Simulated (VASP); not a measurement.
A run of VASP 6.6.1 is set up as follows.

Contents of INCAR:

```
PREC     = Accurate       # precision mode
ENCUT    = 520            # plane-wave cutoff, eV
EDIFF    = 1E-7           # SCF threshold, eV
ISMEAR   = -1             # smearing method
SIGMA    = 0.05           # smearing width, eV
LREAL    = F              # projectors in reciprocal space
LASPH    = T              # aspherical terms in the spheres
NELM     = 80             # most SCF steps
ALGO     = Normal         # electronic algorithm
ISIF     = 2              # what is computed and relaxed
LWAVE    = F              # write WAVECAR
LCHARG   = T              # write CHGCAR
LDIPOL   = T            
IDIPOL   = 3            
DIPOL    = 0.5 0.5 0.500
GGA      = PE             # functional
LELF     = T              # ELF
LVHAR    = T            
LVACPOTAV= T            
NBANDS   = 52             # bands
```

Contents of KPOINTS:

```
regular mesh
0
Gamma
  10 10 1
```

File POSCAR:

```
B2Ru
1.0
    2.9050998265      0.0000000000      0.0000000000
   -1.4525499133      2.5158902503      0.0000000000
    0.0000000000      0.0000000000     28.5248750000
B Ru
8 4
Direct
    0.3333333333      0.6666666666      0.2629284090
    0.6666666667      0.3333333334      0.2879022257
    0.6666666667      0.3333333334      0.3877076587
    0.6666666667      0.3333333334      0.4875130916
    0.3333333333      0.6666666666      0.5124869084
    0.3333333333      0.6666666666      0.6122923413
    0.3333333333      0.6666666666      0.7120977743
    0.6666666667      0.3333333334      0.7370715910
    0.3333333333      0.6666666666      0.3382316531
    0.3333333333      0.6666666666      0.4371836643
    0.6666666667      0.3333333334      0.5628163357
    0.6666666667      0.3333333334      0.6617683469
```

Potentials or basis: VASP PAW PBE potentials, release 64 (B, Ru_pv).

The run is started by

```console
$ cat potpaw_PBE.64/B/POTCAR potpaw_PBE.64/Ru_pv/POTCAR > POTCAR
$ mpirun -np 1 vasp_std > vasp.out
```

Question: What does it give for the largest force?

Answer: 1.677 eV/Å.

Question: Predict the band gap on the k mesh.

Answer: None (metal or under the smearing width).

Forces on the atoms (eV/Å):
```
B    0.000  0.000  1.448
B    0.000  0.000 -1.677
B    0.000  0.000 -0.143
B    0.000  0.000 -0.670
B    0.000  0.000  0.670
B    0.000  0.000  0.143
B    0.000  0.000  1.677
B    0.000  0.000 -1.448
Ru   0.000  0.000  0.019
Ru   0.000  0.000  0.182
Ru   0.000  0.000 -0.182
Ru   0.000  0.000 -0.019
```

Cost: the PBE single point behind this (12 atoms in its input) took 3.9 min of wall time on one MPI rank of AMD EPYC 9R45 (Zen 5). The host was shared, so the time is rough.
